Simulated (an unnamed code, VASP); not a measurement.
# ZnSiAs2: VASP beside the unnamed code, part 2 of 2

One calculation is typed for both programs; each brings its own data sets. How far apart do they land? The cell is taken from a series of runs on this material, whose earlier steps may have relaxed, scaled, displaced or heated it; both programs get it as it stands.

VASP 6.6.1 and the unnamed code.

So far: The starting structure; VASP: dielectric response, PBEsol.

### 3. The unnamed code: dielectric response, PBEsol

Level of this step: the unnamed code beside VASP: Kohn-Sham DFT, plane waves, PBEsol (unnamed code).

The unnamed code runs on its default PAW (the set named soft_2) files.

The same cell, functional and mesh now go to the unnamed code, which takes its cutoff from its data sets.

The input, input.yaml:

```yaml
crystal:
  lattice:
    - [-2.7929239034, 2.7929239034, 5.4571525396]
    - [2.7929239034, -2.7929239034, 5.4571525396]
    - [2.7929239034, 2.7929239034, -5.4571525396]
  atoms:
    - { symbol: Zn, position: [0.0, 0.0, 0.0] }
    - { symbol: Zn, position: [0.75, 0.25, 0.5] }
    - { symbol: Si, position: [0.5, 0.5, 0.0] }
    - { symbol: Si, position: [0.25, 0.75, 0.5] }
    - { symbol: As, position: [0.875, 0.8643467235, 0.4893467235] }
    - { symbol: As, position: [0.1356532765, 0.625, 0.0106532765] }
    - { symbol: As, position: [0.6143467235, 0.125, 0.9893467235] }
    - { symbol: As, position: [0.375, 0.3856532765, 0.5106532765] }
kpoints:
  mp_grid: { grid: [6, 6, 6] }
scf:
  occupations: { method: fixed }
hamiltonian:
  xc: pbesol
  pseudopotentials: { kind: paw }
dielectric: {}
```

Started as:

```
$ dft run input.yaml --threads 4 --pin off --max-ram 16384MiB --backend cpu --events-out ev --progress --plain --runs-dir out
```

Numbers of over 12 decimals in the logs are rounded to 6 here.

What it wrote:

```text
Engine: dft, aarch64-unknown-linux-gnu
Pseudopotentials: kind: paw
Pseudopotential: Zn, paw, valence charge 12, recommended cutoff 420 eV (normal), Zn.paw
Pseudopotential: Si, paw, valence charge 4, recommended cutoff 420 eV (normal), Si.paw
Pseudopotential: As, paw, valence charge 15, recommended cutoff 420 eV (normal), As.paw
Functional definition: PBEsol
  exchange = pbesol_x
  correlation = pbesol_c
Crystal: 8 atoms, lattice volume = 170.272 Å³
Basis set: ecut = 420 eV, 3339 PW (Γ), exchange–correlation on 96×96×96 points (8 copies of the dense FFT grid, shifted against one another)
Bands: 56, of which v1, the nominal top of the filled ones, is band 46 counted from 1 (45 counted from 0)
Symmetry: 8 space group operations
k-points: 112 of 216 (irreducible under 1 space group operation, time reversal used)
Non-local potential: Zn, projectors of the file, l = 0: 2, l = 1: 2, l = 2: 3, l = 3: 1
Non-local potential: Si, projectors of the file, l = 0: 2, l = 1: 2, l = 2: 2
Non-local potential: As, projectors of the file, l = 0: 2, l = 1: 2, l = 2: 3, l = 3: 1
PAW form: soft (Blöchl's): semilocal exchange-correlation on the pseudo side does not see the compensation charge
PAW frozen core: Zn, regenerated for the run's functional, and the local potential with it (the file was generated under x = pbe(κ = 0.804, μ = 0.219515), c = pbe(β = 0.066725))
PAW frozen core: Si, regenerated for the run's functional, and the local potential with it (the file was generated under x = pbe(κ = 0.804, μ = 0.219515), c = pbe(β = 0.066725))
PAW frozen core: As, regenerated for the run's functional, and the local potential with it (the file was generated under x = pbe(κ = 0.804, μ = 0.219515), c = pbe(β = 0.066725))
PAW one-centre angular grid: Zn, 590 points (default); XC on 64 Gauss nodes
PAW one-centre angular grid: Si, 110 points (default); XC on 64 Gauss nodes
PAW one-centre angular grid: As, 590 points (default); XC on 64 Gauss nodes
Initial density: superposition of atomic densities (neutral atoms: chi_scale 0, normalization atom), corrected by the library's trained network
Initial wavefunctions: pseudopotential atomic-orbital guess
Functional: x = pbesol(κ = 0.804, μ = 0.123457), c = pbesol(β = 0.046)
SCF iter   1: F=—  HF=-27058.289600 eV  |F-HF|=—  |Δ(HF+E_count)|=         —  Δρ=3.08e-3  dr2=1.57e-2  ethr=1.77e-3  ⟨swp⟩=4.4  Hψ=21087  notcnv=0  defer=823
preconditioner: auto → Resta (q_TF=auto, 2.462 Å⁻¹)  ε∞=5.6  [insulator: Δε(μ)=1.012 eV  Ē_g=9.575 eV  n_scr=36 (ndim 8)  ℏωp=20.5 eV  f_vac=0.028  ε∞_Penn≈5.6]
SCF iter   2: F=—  HF=-27058.284420 eV  |F-HF|=—  |Δ(HF+E_count)|=   5.18e-3  Δρ=1.34e-3  dr2=4.96e-3  ethr=1.71e-5  ⟨swp⟩=2.0  Hψ=9905  notcnv=0  defer=896
SCF iter   3: F=—  HF=-27058.283726 eV  |F-HF|=—  |Δ(HF+E_count)|=   6.94e-4  Δρ=1.03e-3  dr2=1.91e-3  ethr=5.39e-6  ⟨swp⟩=2.0  Hψ=8493  notcnv=0  defer=896
SCF iter   4: F=—  HF=-27058.283388 eV  |F-HF|=—  |Δ(HF+E_count)|=   3.38e-4  Δρ=2.70e-4  dr2=1.66e-4  ethr=2.08e-6  ⟨swp⟩=2.0  Hψ=8516  notcnv=0  defer=896
SCF iter   5: F=—  HF=-27058.283430 eV  |F-HF|=—  |Δ(HF+E_count)|=   4.13e-5  Δρ=1.18e-4  dr2=2.45e-5  ethr=1.80e-7  ⟨swp⟩=2.0  Hψ=8726  notcnv=0  defer=591
SCF iter   6: F=—  HF=-27058.283452 eV  |F-HF|=—  |Δ(HF+E_count)|=   2.21e-5  Δρ=2.25e-5  dr2=6.32e-7  ethr=2.66e-8  ⟨swp⟩=2.0  Hψ=8750  notcnv=0  defer=438
SCF iter   7: F=—  HF=-27058.283423 eV  |F-HF|=—  |Δ(HF+E_count)|=   2.92e-5  Δρ=5.62e-6  dr2=3.58e-8  ethr=6.87e-10  ⟨swp⟩=2.0  Hψ=10990  notcnv=0  defer=434
SCF iter   8: F=—  HF=-27058.283423 eV  |F-HF|=—  |Δ(HF+E_count)|=   1.08e-8  Δρ=1.96e-6  dr2=4.63e-9  ethr=3.90e-11  ⟨swp⟩=2.0  Hψ=10990  notcnv=0  defer=434
SCF iter   9: F=—  HF=-27058.283423 eV  |F-HF|=—  |Δ(HF+E_count)|=   1.83e-9  Δρ=2.67e-7  dr2=1.24e-10  ethr=5.03e-12  ⟨swp⟩=2.0  Hψ=10990  notcnv=0  defer=434
SCF iter  10: F=-27058.283423 eV  HF=-27058.283423 eV  |F-HF|=3.64e-12  |Δ(HF+E_count)|=  1.78e-10  Δρ=1.33e-7  dr2=2.97e-11  ethr=1.00e-12  ⟨swp⟩=10.2  Hψ=26189  notcnv=0
SCF 1 converged in 10 iterations: F = -27058.283423 eV  dr2 = 2.97e-11
  greatest PAW one-centre occupation: 0.999 electrons in one spin orbital (limit 2), on the As atom at site 5 (counted from 0), in its partial waves of l = 2
NSCF: frozen V_eff on 4 k-points
DFPT response loops at Γ: preconditioner auto → Resta (q_TF=auto, 2.462 Å⁻¹)  ε∞=7.6 (no band partly filled); β = 1.00, the filter's whole step (`scf.mixing.beta` (0.50) is not read by the response loops at its default; to damp them type it under 1.00, their step now; it binds the ground state too); Broyden in place of MSR1
── the response to a field inside a basis, on 10×10×12 k-points: an SCF that follows is theirs, and a resumed run solves both again ──
Bands: 47, of which v1, the nominal top of the filled ones, is band 46 counted from 1 (45 counted from 0)
k-points: 330
Initial density: handed on by an earlier stage of this run
Initial wavefunctions: pseudopotential atomic-orbital guess (no wavefunctions were taken with the density)
Eigensolver: Dense (330 Hₖ)
SCF iter   1: F=—  HF=-27058.045306 eV  |F-HF|=—  |Δ(HF+E_count)|=         —  Δρ=4.95e-4  dr2=2.04e-4  ethr=1.00e-1
preconditioner: auto → Resta (q_TF=auto, 2.462 Å⁻¹)  ε∞=7.9  [insulator: Δε(μ)=1.082 eV  Ē_g=7.803 eV  n_scr=36 (ndim 8)  ℏωp=20.5 eV  f_vac=0.021  ε∞_Penn≈7.9]
SCF iter   2: F=—  HF=-27058.045259 eV  |F-HF|=—  |Δ(HF+E_count)|=   4.73e-5  Δρ=2.53e-4  dr2=6.21e-5  ethr=2.22e-7
SCF iter   3: F=—  HF=-27058.045256 eV  |F-HF|=—  |Δ(HF+E_count)|=   3.29e-6  Δρ=1.41e-4  dr2=1.94e-5  ethr=6.75e-8
SCF iter   4: F=—  HF=-27058.045259 eV  |F-HF|=—  |Δ(HF+E_count)|=   3.46e-6  Δρ=2.55e-5  dr2=1.78e-6  ethr=2.11e-8
SCF iter   5: F=—  HF=-27058.045260 eV  |F-HF|=—  |Δ(HF+E_count)|=   5.15e-7  Δρ=8.30e-6  dr2=1.91e-7  ethr=1.93e-9
SCF iter   6: F=-27058.045260 eV  HF=-27058.045260 eV  |F-HF|=1.19e-8  |Δ(HF+E_count)|=   1.04e-8  Δρ=3.78e-6  dr2=2.77e-8  ethr=2.07e-10
SCF 1 converged in 6 iterations: F = -27058.045260 eV  dr2 = 2.77e-8
  greatest PAW one-centre occupation: 0.999 electrons in one spin orbital (limit 2), on the As atom at site 6 (counted from 0), in its partial waves of l = 2
DFPT response loops at Γ: preconditioner auto → Resta (q_TF=auto, 2.462 Å⁻¹)  ε∞=7.4 (no band partly filled); β = 1.00, the filter's whole step (`scf.mixing.beta` (0.50) is not read by the response loops at its default; to damp them type it under 1.00, their step now; it binds the ground state too); Broyden in place of MSR1
SCF converged after 10 iterations
Free energy (F): -27058.283423 eV
Harris-Foulkes:  -27058.283423 eV  (|F-HF|=3.64e-12)
Internal energy: -27058.283423 eV  (E = F + TS)
E sigma→0 (E₀):  -27058.283423 eV
Fermi energy:    7.965138 eV
--- Per-component energies (eV) ---
  E_band       = -990.735356
  E_kinetic    = 758.436418
  E_local      = -11734.297064  (includes V_loc(G=0)·N_el)
  E_nonlocal   = -1395.311466
  E_hartree    = 5882.923700
  E_xc         = -697.067937
  E_vxc        = -517.847462  (∫ρ·V_xc dr)
  E_paw        = -11748.358737  (= ΣΔE_a)
  E_vpaw       = 132.437799  (= ΣTr[D̂ρ^β])
  E_aug_tail   = -0.000689  (compensation charges beyond the density's cutoff)
  E_ewald      = -8130.131193
  E_core_change = 5.523546  (= ΣΔE_core)
  E_smearing   = -0.000000  (= −TS)
  E_closure    = 0.000000  (closes the sum)
  Σ components = -27058.283423   (vs F -27058.283423, Δ=0.00e0)
--- Band table (eV; the first three rows and the last of 112) ---
  k-point 0: bands = [... 42 lower, 5.4851, 7.8364, 7.8364, 7.9651, 8.9974, 9.0875, 9.5991, 10.9061, ... 6 higher]
  k-point 1: bands = [... 42 lower, 5.7336, 6.2372, 7.2560, 7.7440, 9.4138, 10.0379, 10.7667, 11.0042, ... 6 higher]
  k-point 2: bands = [... 42 lower, 6.0609, 6.1892, 6.8217, 7.4933, 9.8650, 10.0991, 10.3430, 11.2010, ... 6 higher]
  k-point 111: bands = [... 42 lower, 6.0027, 6.0027, 6.7137, 6.7137, 9.1582, 9.1582, 9.3546, 9.3546, ... 6 higher]
--- Dielectric response (ions clamped): 3 representative field directions + reference, inside a basis on a mesh of 1200 k-points (Σ response iterations 15) ---
  ε∞ (high-frequency dielectric tensor):
       12.905756     0.000000     0.000000
        0.000000    12.905756     0.000000
        0.000000     0.000000    13.226547
  Born effective charges Z* (e; rows j = field, columns β = displacement):
    site 0:
         1.81501    0.06994   -0.00000
        -0.06994    1.81501    0.00000
         0.00000    0.00000    1.54109
    site 1:
         1.81501   -0.06994    0.00000
         0.06994    1.81501    0.00000
        -0.00000    0.00000    1.54109
    site 2:
         1.75133   -0.18003   -0.00000
         0.18003    1.75133   -0.00000
        -0.00000   -0.00000    1.95350
    site 3:
         1.75133    0.18003    0.00000
        -0.18003    1.75133   -0.00000
         0.00000   -0.00000    1.95350
    site 4:
        -1.72664    0.00000   -0.00000
        -0.00000   -1.83970   -0.08073
         0.00000    0.01433   -1.74730
    site 5:
        -1.83970    0.00000    0.08073
         0.00000   -1.72664    0.00000
        -0.01433    0.00000   -1.74730
    site 6:
        -1.83970   -0.00000   -0.08073
        -0.00000   -1.72664   -0.00000
         0.01433    0.00000   -1.74730
    site 7:
        -1.72664    0.00000    0.00000
        -0.00000   -1.83970    0.08073
         0.00000   -0.01433   -1.74730
  Z* charge neutrality: 2.234e-2 e pre-enforcement
  solved inside a basis spanned on kpoints, on 10×10×12 k-points transformed towards the longest dipole: ε∞ is read to err by 8.4e-2, Z* by 2.2e-2 e (field_mesh: kpoints solves on kpoints); Z* is corrected for what the basis lacks
```

The job ended after 7.1 min (4 threads of Arm Neoverse V1, shared host; peak memory 4.9 GiB).

### 4. Side by side

Known differences besides the potentials themselves: fixed occupations in the unnamed code, narrow Gaussian smearing in VASP; VASP's response is taken on the typed mesh, the unnamed code refines its own for the field response alone; the data sets hold 92 valence electrons in the unnamed code (on its default PAW (the set named soft_2) files) and 52 in VASP; the cutoff is 420 eV in the unnamed code and 400 eV in VASP; the unnamed code makes its cores anew for this functional, VASP keeps those of its PBE data sets. Total energies have different zeros and are not compared.

Both answers:

| quantity | unnamed code | VASP | difference |
| --- | --- | --- | --- |
| ε∞ xx | 12.91 | 13.27 | -2.77 % |
| ε∞ yy | 12.91 | 13.27 | -2.77 % |
| ε∞ zz | 13.23 | 13.85 | -4.51 % |

### 5. Outcome

```yaml
difference_in_eps_infinity_zz_dielectric_response_pbesol: -4.5 %
```

In words: The difference in ε∞ zz is -4.5 % (dielectric response, PBEsol), within the 5 % picked in this series as the mark of a large difference. The data sets hold unlike numbers of valence electrons (92 in the unnamed code and 52 in VASP), so part of the differences may come from the potentials. How closely two codes agree says nothing of how well the functional describes the real material.

[Lines on the potential files, build, host, timing and source positions are cut from VASP's logs without a mark.]

[Logs are printed without paths, hosts, clocks, repeated set-up lines and the standing remarks that a program may print on its own settings, such as how far it seeks lower states.]

[Hosts, paths, dates, database ids (printed as entryN), source tags and the programs' standing remarks are cut or masked in the printed files.]

[VASP runs that did not converge can be left out without a line of their own.]
